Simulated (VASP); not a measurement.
# Sr2CuO3 with LDA: from relaxation to properties, part 4 of 4

How well does LDA reproduce what experiment finds for Sr2CuO3? The cell is relaxed first, and properties follow on it. The start is a cell from a database of measured crystal structures.

VASP 6.6.1; LDA, no spin polarisation; plane waves and PAW (Sr_sv, Cu, O).

So far. Step 5 (Bands along the symmetry lines (LDA)): Of the bands kept, 1 crosses the Fermi level on this path. Step 6 (Total and projected DOS (LDA)): The finer mesh and the other smearing move the Fermi level by +0.05 eV from the 10×10×10 run, a small shift, which tests the Fermi level alone. Of the states within 0.3 eV of the Fermi level, the largest shares in the PAW spheres are Cu d 47 % and O p 35 %. The relaxed cell has a, b, c = 3.453, 3.867, 12.380 Å (conventional setting).

**7. Vibrations at Γ (LDA)**

Zone-centre modes test whether the atoms sit at a minimum within this cell. IBRION = 8 takes the force constants from linear response, which needs tightly converged orbitals.

Input file INCAR:

```
SYSTEM = Sr2CuO3
PREC = Accurate
ENCUT = 520
EDIFF = 1E-08
NELM = 100
ISMEAR = 1
SIGMA = 0.2
LREAL = .FALSE.
ALGO = Normal
GGA = CA
NBANDS = 30
LASPH = .TRUE.
LORBIT = 11
LWAVE = .FALSE.
LCHARG = .FALSE.
KPAR = 4
IBRION = 8
ISIF = 2
```

Input file POSCAR:

```
Sr2CuO3
1.0
   -1.7263207817      1.9337112676      6.1898238775
    1.7263207817     -1.9337112676      6.1898238775
    1.7263207817      1.9337112676     -6.1898238775
Sr Cu O
2 1 3
Direct
    0.1470103718      0.6470103718      0.5000000000
    0.8529896282      0.3529896282      0.5000000000
    0.5000000000      0.0000000000      0.5000000000
    0.0000000000      0.0000000000      0.0000000000
    0.3455473998      0.8455473998      0.5000000000
    0.6544526002      0.1544526002      0.5000000000
```

Input file KPOINTS:

```
Automatic mesh
0
Gamma
12 12 12
0 0 0
```

PAW data sets: Sr_sv, Cu and O (LDA family, release 64).

On the command line:

```sh
> mpirun -np 4 vasp_std
```

The log of the run:

```text
[... set-up lines as in an earlier step ...]
 entering main loop
       N       E                     dE             d eps       ncg     rms          rms(c)
DAV:   1     0.489553325856E+03    0.48955E+03   -0.23423E+04 16896   0.186E+03
DAV:   2     0.142879616415E+02   -0.47527E+03   -0.44503E+03 18624   0.465E+02
DAV:   3    -0.457591790994E+02   -0.60047E+02   -0.58288E+02 25980   0.155E+02
DAV:   4    -0.483141453679E+02   -0.25550E+01   -0.25394E+01 24788   0.292E+01
[...]
DAV:  18    -0.389892250407E+02    0.68992E-06   -0.25483E-06 26976   0.147E-02    0.556E-03
DAV:  19    -0.389892248590E+02    0.18169E-06   -0.89371E-07 21176   0.872E-03    0.160E-03
DAV:  20    -0.389892248511E+02    0.79317E-08   -0.94262E-08 25252   0.298E-03
   1 F= -.38989225E+02 E0= -.38986902E+02  d E =-.696748E-02
 Linear response reoptimize wavefunctions to high precision
DAV:   1    -0.389892248399E+02    0.11205E-07   -0.54288E-08 25534   0.325E-03
DAV:   2    -0.389892248405E+02   -0.65120E-09   -0.66964E-09 17290   0.529E-04
DAV:   3    -0.389892248406E+02   -0.35470E-10   -0.22547E-10 12414   0.101E-04
 Linear response DOF=          12
 Linear response progress:
  Degree of freedom:   1/ 12
       N       E                     dE             d eps       ncg     rms          rms(c)
RMM:   1    -0.272953289720E+00   -0.27295E+00    0.48469E-01 54710   0.332E+00
RMM:   2    -0.271555060944E+00    0.13982E-02   -0.45817E-02 59368   0.882E-01    0.377E-01
RMM:   3    -0.272099048827E+00   -0.54399E-03   -0.10317E-02 67117   0.352E-01    0.307E-01
RMM:   4    -0.272144264366E+00   -0.45216E-04   -0.21581E-03 72626   0.183E-01    0.672E-02
[...]
RMM:  19    -0.272357018925E+00    0.54855E-06   -0.54705E-08 77008   0.204E-04    0.866E-05
RMM:  20    -0.272356999875E+00    0.19050E-07   -0.73144E-08 76707   0.163E-04    0.775E-05
RMM:  21    -0.272356859175E+00    0.14070E-06    0.18123E-08 72389   0.143E-04    0.744E-05
 first order change of Fermi-energy   0.63291E-04
 force on displaced ion       1 direction 1 :  -5.393   0.000  -0.000
 Linear response progress:
  Degree of freedom:   2/ 12
       N       E                     dE             d eps       ncg     rms          rms(c)
RMM:   1    -0.286149746829E+00   -0.28615E+00    0.48020E-01 54984   0.328E+00
RMM:   2    -0.286061672314E+00    0.88075E-04   -0.46477E-02 58250   0.891E-01    0.266E-01
RMM:   3    -0.286986019572E+00   -0.92435E-03   -0.10020E-02 66279   0.339E-01    0.236E-01
RMM:   4    -0.287118719189E+00   -0.13270E-03   -0.20306E-03 72147   0.170E-01    0.876E-02
[...]
RMM:  11    -0.287348675341E+00    0.61475E-05   -0.18672E-06 78703   0.343E-03    0.539E-03
RMM:  12    -0.287350148897E+00   -0.14736E-05   -0.99556E-07 79539   0.215E-03    0.573E-03
RMM:  13    -0.287349526656E+00    0.62224E-06   -0.57085E-07 78950   0.142E-03    0.574E-03
[...]
RMM:   4    -0.360613146762E+00   -0.17463E-02   -0.98098E-04 32328   0.135E-01    0.257E-02
[...]
RMM:  14    -0.360495186673E+00    0.14898E-06   -0.90936E-09 43772   0.176E-04    0.301E-05
RMM:  15    -0.360495217255E+00   -0.30582E-07   -0.88440E-09 45372   0.124E-04    0.740E-06
RMM:  16    -0.360495217534E+00   -0.27857E-09   -0.11449E-08 45566   0.965E-05    0.331E-06
 first order change of Fermi-energy   0.60613E-04
 force on displaced ion       4 direction 1 :  -5.751  -0.000  -0.000
 Linear response progress:
  Degree of freedom:   8/ 12
       N       E                     dE             d eps       ncg     rms          rms(c)
RMM:   1    -0.385936349636E+00   -0.38594E+00    0.14764E-01 32425   0.384E+00
RMM:   2    -0.352129200260E+00    0.33807E-01   -0.18970E-02 25414   0.132E+00    0.205E-01
RMM:   3    -0.353898180616E+00   -0.17690E-02   -0.56293E-03 28902   0.317E-01    0.103E-01
RMM:   4    -0.355119891236E+00   -0.12217E-02   -0.11471E-03 29412   0.135E-01    0.266E-02
[...]
RMM:  14    -0.355131456235E+00    0.96374E-07   -0.54475E-08 44780   0.136E-04    0.604E-06
RMM:  15    -0.355131471481E+00   -0.15246E-07   -0.41546E-08 45036   0.107E-04    0.491E-06
RMM:  16    -0.355131470416E+00    0.10655E-08   -0.30267E-08 43495   0.923E-05    0.447E-06
 first order change of Fermi-energy   0.30287E-03
 force on displaced ion       4 direction 2 :   0.000 -15.408   0.000
 Linear response progress:
  Degree of freedom:   9/ 12
       N       E                     dE             d eps       ncg     rms          rms(c)
RMM:   1    -0.383254446162E+00   -0.38325E+00    0.30296E-01 39256   0.291E+00
RMM:   2    -0.372111619107E+00    0.11143E-01   -0.11969E-02 27805   0.736E-01    0.506E-01
RMM:   3    -0.373747750564E+00   -0.16361E-02   -0.53228E-03 33004   0.243E-01    0.292E-01
RMM:   4    -0.375260654164E+00   -0.15129E-02   -0.11943E-03 33482   0.148E-01    0.350E-02
[...]
RMM:  15    -0.375182472718E+00    0.17538E-07    0.14626E-07 45155   0.147E-04    0.269E-05
RMM:  16    -0.375182499370E+00   -0.26652E-07    0.54947E-08 46069   0.112E-04    0.771E-06
RMM:  17    -0.375182500997E+00   -0.16271E-08    0.97611E-08 46457   0.925E-05    0.687E-06
 first order change of Fermi-energy   0.45927E-04
 force on displaced ion       4 direction 3 :  -0.000   0.000  -9.582
 Linear response progress:
  Degree of freedom:  10/ 12
       N       E                     dE             d eps       ncg     rms          rms(c)
RMM:   1    -0.367698527958E+00   -0.36770E+00    0.30768E-01 64143   0.316E+00
RMM:   2    -0.356459804452E+00    0.11239E-01   -0.10599E-02 45773   0.751E-01    0.268E-01
RMM:   3    -0.358096844615E+00   -0.16370E-02   -0.51270E-03 56698   0.261E-01    0.161E-01
RMM:   4    -0.359834274124E+00   -0.17374E-02   -0.94494E-04 56082   0.139E-01    0.173E-02
[...]
RMM:  16    -0.359732194250E+00   -0.33717E-07   -0.45049E-08 77852   0.110E-04    0.275E-06
RMM:  17    -0.359732205193E+00   -0.10943E-07   -0.22829E-08 78157   0.924E-05    0.192E-06
RMM:  18    -0.359732200860E+00    0.43335E-08   -0.36142E-08 74736   0.837E-05    0.296E-06
 first order change of Fermi-energy  -0.16047E-03
 force on displaced ion       5 direction 1 :  -2.782   0.000  -0.000
 Linear response progress:
  Degree of freedom:  11/ 12
       N       E                     dE             d eps       ncg     rms          rms(c)
RMM:   1    -0.372457371359E+00   -0.37246E+00    0.29206E-01 65797   0.317E+00
```

Elapsed: 2 h, on 4 MPI ranks of Intel Xeon 6975P-C (Granite Rapids), shared host.

The run was cut off at its time limit.

More ranks or a longer limit would be the way on.

**8. What came out**

```yaml
relaxed_volume: 13.78 Å³/atom
relaxed_conventional_cell_a_b_c: 3.453, 3.867, 12.380 Å
space_group_after_relaxing_within_0p02_a: Immm (No. 71)
band_gap: none, a metal
dos_at_the_fermi_level: 0.644 states/eV/cell
```

What this shows: With LDA, Sr2CuO3 relaxes to 13.78 Å³/atom in space group Immm (held by the symmetry of the run) and comes out as a metal. Against the listed cell the volume lies -5.2 % (a -1.4 %, b -1.2 %, c -2.6 %). Not obtained: vibrations at Γ (LDA), because the run hit its time limit. Bands along the symmetry lines (LDA): Of the bands kept, 1 crosses the Fermi level on this path. Spin-orbit coupling is left out; it would split some degenerate bands. A metal found without U or exact exchange in such a compound may be an artefact of the functional and of the small cell. Magnetism was not tested. With an odd electron count and no spin the cell is a metal by construction. No search among competing phases was made, and a listed structure need not be the one stable at ambient conditions. All values are for a static lattice at zero temperature.

Computed beside measured:

```
                                                       quantity  measured              LDA
lattice constant a (our axis c, matched by order of length) (Å)    12.709  12.380 (-2.6 %)
                                         lattice constant b (Å)     3.914   3.867 (-1.2 %)
lattice constant c (our axis a, matched by order of length) (Å)     3.499   3.453 (-1.3 %)
```

Measured values from arxiv:1501.02334 (2015).

**Verdict.** The lattice constant a is off by -2.6 %. The lattice constant b is off by -1.2 %. The lattice constant c is off by -1.3 %. The magnetic state of these runs (no moments) need not be that of the sample, so the match is not graded. For lattice constants the calculation has a static lattice, without zero-point motion or thermal expansion.

[Lines on the potential files, build, host, timing and source positions are cut from VASP's logs without a mark.]

[Logs are printed without paths, hosts, clocks, repeated set-up lines and the standing remarks that a program may print on its own settings, such as how far it seeks lower states.]

[Hosts, paths, dates, database ids (printed as entryN), source tags and the programs' standing remarks are cut or masked in the printed files.]

[A measured line is paired with the nearest computed mode of its activity, which favours agreement.]

[In band tables of VASP the shares of atoms and orbitals are scaled to a sum of 1 inside the atoms' spheres.]
